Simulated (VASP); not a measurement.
# YbTl3 (Pm-3m) in VASP: a series of runs, part 2 of 2

VASP 6.6.1.

## (3) Single point, PBEsol, collinear spin, ferromagnetic start

Contents of INCAR:

```
PREC = Accurate ; ENCUT = 520
EDIFF = 1E-6 ; ISMEAR = -1
SIGMA = 0.05 ; LREAL = F
LASPH = T ; NELM = 150
ALGO = Normal ; ISIF = 2
LWAVE = F ; LCHARG = T
ISPIN = 2 ; MAGMOM = 0 0 0 0.5
LORBIT = 11 ; NUPDOWN = 0.5
LMAXMIX = 6 ; GGA = PS
LELF = T ; LVHAR = T
NBANDS = 44
```

Contents of KPOINTS:

```
Automatic mesh
0
Gamma
  6 6 6
```

Contents of POSCAR:

```
YbTl3
1.0
    4.6130000000      0.0000000000      0.0000000000
    0.0000000000      4.6130000000      0.0000000000
    0.0000000000      0.0000000000      4.6130000000
Tl Yb
3 1
Direct
    0.0000000000      0.5000000000      0.5000000000
    0.5000000000      0.0000000000      0.5000000000
    0.5000000000      0.5000000000      0.0000000000
    0.0000000000      0.0000000000      0.0000000000
```

Potentials or basis: VASP PAW PBE potentials, release 64 (Tl_d, Yb).

Started as:

```
cat potpaw_PBE.64/Tl_d/POTCAR potpaw_PBE.64/Yb/POTCAR > POTCAR
mpirun -np 1 vasp_std > vasp.out
```

OUTCAR:

```text
PREC = Accurate
   ENCUT = 520
   EDIFF = 1E-6
   ISMEAR = -1
   LREAL = F
   LASPH = T
   NELM = 150
   ISIF = 2
   ISPIN = 2
   LORBIT = 11
   NUPDOWN = 0.5
   GGA = PS

 ion  position               nearest neighbor table
   1  0.000  0.500  0.500-   2 3.26   3 3.26   4 3.26   3 3.26   4 3.26   2 3.26   4 3.26   4 3.26
                             2 3.26   3 3.26   3 3.26   2 3.26
   2  0.500  0.000  0.500-   1 3.26   3 3.26   4 3.26   3 3.26   4 3.26   1 3.26   3 3.26   3 3.26
                             1 3.26   4 3.26   4 3.26   1 3.26
   3  0.500  0.500  0.000-   1 3.26   2 3.26   4 3.26   1 3.26   2 3.26   2 3.26   4 3.26   2 3.26
                             1 3.26   4 3.26   1 3.26   4 3.26
   4  0.000  0.000  0.000-   1 3.26   2 3.26   3 3.26   1 3.26   2 3.26   1 3.26   3 3.26   1 3.26
                             2 3.26   3 3.26   2 3.26   3 3.26

  LATTYP: Found a simple cubic cell.
 ALAT       =     4.6130000000

  Lattice vectors:

 A1 = (   4.6130000000,   0.0000000000,   0.0000000000)
 A2 = (   0.0000000000,   4.6130000000,   0.0000000000)
 A3 = (   0.0000000000,   0.0000000000,   4.6130000000)

Analysis of symmetry for initial positions (statically):
=====================================================================
 Subroutine PRICEL returns:
 Original cell was already a primitive cell.

 Routine SETGRP: Setting up the symmetry group for a
 simple cubic supercell.

 Subroutine GETGRP returns: Found 48 space group operations
 (whereof 48 operations were pure point group operations)
 out of a pool of 48 trial point group operations.

The static configuration has the point symmetry O_h .

Analysis of symmetry for dynamics (positions and initial velocities):
=====================================================================
 Subroutine PRICEL returns:
 Original cell was already a primitive cell.

 Routine SETGRP: Setting up the symmetry group for a
 simple cubic supercell.

 Subroutine GETGRP returns: Found 48 space group operations
[... 167 lines left out ...]
 cond. band min:       6.5591476498   @ k =   0.1667   0.0000   0.0000
 fundamental gap:     -0.2666316896
 Fermi energy:         6.8546911020

 spin component 1

 k-point     1 :       0.0000    0.0000    0.0000
  band No.  band energies     occupation
      1     -44.9951      1.00000
      2     -17.3206      1.00000
      3     -17.3206      1.00000
      4     -17.3206      1.00000
      5      -5.3840      1.00000
      6      -5.3311      1.00000
[... 909 lines left out ...]
     42      16.0652      0.00000
     43      16.0652      0.00000
 Fermi energy:         6.5430162092

 spin component 2

 k-point     1 :       0.0000    0.0000    0.0000
  band No.  band energies     occupation
      1     -44.9027      1.00000
      2     -17.2394      1.00000
      3     -17.2394      1.00000
      4     -17.2394      1.00000
      5      -5.3716      1.00000
      6      -5.3149      1.00000
[... 909 lines left out ...]
     42      16.1389      0.00000
     43      16.1389      0.00000
 [bands above 43 left out]

------------------------ aborting loop because EDIFF is reached ----------------------------------------

  FORCE on cell =-STRESS in cart. coord.  units (eV):
  Direction    XX          YY          ZZ          XY          YZ          ZX
  --------------------------------------------------------------------------------------
  -------------------------------------------------------------------------------------
  Total        2.0649545      2.0649545      2.0649545      0.0000000      0.0000000      0.0000000
  in kB       33.7031665     33.7031665     33.7031665      0.0000000      0.0000000      0.0000000
  external PRESSURE =      33.7031665 kB  Pullay stress =       0.0000000 kB

 VOLUME and BASIS-vectors are now :
 -----------------------------------------------------------------------------
  energy-cutoff  :      520.00
  volume of cell :       98.16
      direct lattice vectors                 reciprocal lattice vectors
     4.613000000  0.000000000  0.000000000     0.216778669  0.000000000  0.000000000
     0.000000000  4.613000000  0.000000000     0.000000000  0.216778669  0.000000000
     0.000000000  0.000000000  4.613000000     0.000000000  0.000000000  0.216778669

 POSITION                                       TOTAL-FORCE (eV/Angst)
 -----------------------------------------------------------------------------------
      0.00000      2.30650      2.30650         0.000000      0.000000      0.000000
      2.30650      0.00000      2.30650         0.000000      0.000000      0.000000
      2.30650      2.30650      0.00000         0.000000      0.000000      0.000000
      0.00000      0.00000      0.00000         0.000000      0.000000      0.000000
 -----------------------------------------------------------------------------------
    total drift:                                0.000000      0.000000      0.000000

  FREE ENERGIE OF THE ION-ELECTRON SYSTEM (eV)
  ---------------------------------------------------
  free  energy   TOTEN  =       -12.8531818334 eV

  energy  without entropy=      -12.8167996613  energy(sigma->0) =      -12.83499075

 total charge

# of ion       s       p       d       f       tot
--------------------------------------------------
    1        1.107   0.584   9.627   0.000  11.318
    2        1.107   0.584   9.627   0.000  11.318
    3        1.107   0.584   9.627   0.000  11.318
    4        2.137   6.013   0.420  13.557  22.127
--------------------------------------------------
tot          5.459   7.764  29.301  13.557  56.081

 magnetization (x)

# of ion       s       p       d       f       tot
--------------------------------------------------
    1        0.004   0.026   0.003   0.000   0.033
    2        0.004   0.026   0.003   0.000   0.033
    3        0.004   0.026   0.003   0.000   0.033
    4        0.003   0.004   0.045   0.175   0.227
--------------------------------------------------
tot          0.016   0.082   0.055   0.175   0.327
```

OSZICAR:

```text
N       E                     dE             d eps       ncg     rms          rms(c)
DAV:   1     0.458420883519E+03    0.45842E+03   -0.27289E+04  5572   0.836E+03
DAV:   2     0.357868985384E+02   -0.42263E+03   -0.39699E+03  5376   0.103E+03
DAV:   3    -0.736289273889E+01   -0.43150E+02   -0.41896E+02  5068   0.162E+02
[... 15 lines left out ...]
DAV:  19    -0.128530420081E+02    0.69664E-03   -0.53284E-03  5836   0.964E-01    0.419E-01
DAV:  20    -0.128531240155E+02   -0.82007E-04   -0.30900E-03  5884   0.859E-01    0.143E-01
DAV:  21    -0.128531674464E+02   -0.43431E-04   -0.64246E-04  5792   0.421E-01    0.686E-02
DAV:  22    -0.128531811679E+02   -0.13722E-04   -0.37295E-05  5176   0.165E-01    0.784E-02
DAV:  23    -0.128531818334E+02   -0.66550E-06   -0.41967E-06  3728   0.360E-02
   1 F= -.12853182E+02 E0= -.12834991E+02  d E =-.363822E-01  mag=     0.5000
```

stdout:

```text
POSCAR found type information on POSCAR TlYb
 POSCAR found :  2 types and       4 ions
 scaLAPACK will be used
 -----------------------------------------------------------------------------
|                                                                             |
|                                                                             |
|     You enforced a specific xc type in the INCAR file but a different       |
|     I HOPE YOU KNOW WHAT YOU ARE DOING!                                     |
|                                                                             |
 -----------------------------------------------------------------------------

 LDA part: xc-table for (Slater+PW92), standard interpolation
 POSCAR, INCAR and KPOINTS ok, starting setup
 FFT: planning ... GRIDC
 FFT: planning ... GRID_SOFT
 FFT: planning ... GRID
 WAVECAR not read
 entering main loop
```

Wall time 7.8 min (1 thread of Oxide Virtual Turin-like, shared host); peak memory 0.3 GiB.

Results:

* Free energy: -12.8532 eV
* Pressure: 3.4 GPa
* Net moment: 0.50 μB per cell
* Site moments: Tl +0.03; Yb +0.23 μB
* Valence electrons inside the program's atomic spheres: Tl 11.32; Yb 22.13

Caveat: the PAW data sets were made with another functional, which shifts forces and pressure a little; spin-orbit coupling is left out, which moves the levels of the heavy elements; the total moment is fixed, so each spin has its own Fermi level; without U or exact exchange the f levels are misplaced, which can shift volumes. The state reached can hang on the start; a lower one may exist.

## (4) Single point, PBEsol, collinear spin, ferromagnetic start

Contents of INCAR:

```
ALGO = Normal ; EDIFF = 1E-6
ENCUT = 520 ; GGA = PS
ISIF = 2 ; ISMEAR = -1
ISPIN = 2 ; LASPH = True
LCHARG = False ; LMAXMIX = 6
LORBIT = 11 ; LREAL = False
LWAVE = False ; MAGMOM = 0 0 0 0.75
NBANDS = 44 ; NELM = 150
NUPDOWN = 0.75 ; PREC = Accurate
SIGMA = 0.05
```

Contents of KPOINTS:

```
k-points
0
Gamma
  6 6 6
```

POSCAR is that of step 3.

Started as:

```
cat potpaw_PBE.64/Tl_d/POTCAR potpaw_PBE.64/Yb/POTCAR > POTCAR
mpirun -np 1 vasp_std > vasp.out
```

It took 8.4 min on 1 thread of Oxide Virtual Turin-like, shared host; peak memory 0.3 GiB.

Results (log left out):

* Free energy: -12.8043 eV
* Pressure: 3.6 GPa
* Net moment: 0.75 μB per cell
* Site moments: Tl +0.06; Yb +0.30 μB
* Valence electrons inside the program's atomic spheres: Tl 11.32; Yb 22.12

Caveat: the PAW data sets were made with another functional, which shifts forces and pressure a little; spin-orbit coupling is left out, which moves the levels of the heavy elements; the total moment is fixed, so each spin has its own Fermi level; without U or exact exchange the f levels are misplaced, which can shift volumes. The state reached can hang on the start; a lower one may exist.

## (5) Overview

| spin | fixed moment (μB) | pressure (GPa) | moment (μB) |
| --- | --- | --- | --- |
| collinear, zero start | 0.0 | 3.5 | 0.00 |
| collinear, ferromagnetic start | 0.5 | 3.4 | 0.50 |
| collinear, ferromagnetic start | 0.75 | 3.6 | 0.75 |

Alike in all rows: task single point; level PBEsol; potentials or basis VASP PAW PBE potentials, release 64 (Tl_d, Yb); cell as given; k mesh 6 × 6 × 6; cutoff (eV) 520; smearing fermi-dirac 0.05 eV.

Caveats: the PAW data sets were made with another functional, which shifts forces and pressure a little; spin-orbit coupling is left out, which moves the levels of the heavy elements; the total moment is fixed, so each spin has its own Fermi level; without U or exact exchange the f levels are misplaced, which can shift volumes.

Total energies depend on the potentials used, so only differences within one code and one set of settings carry meaning.
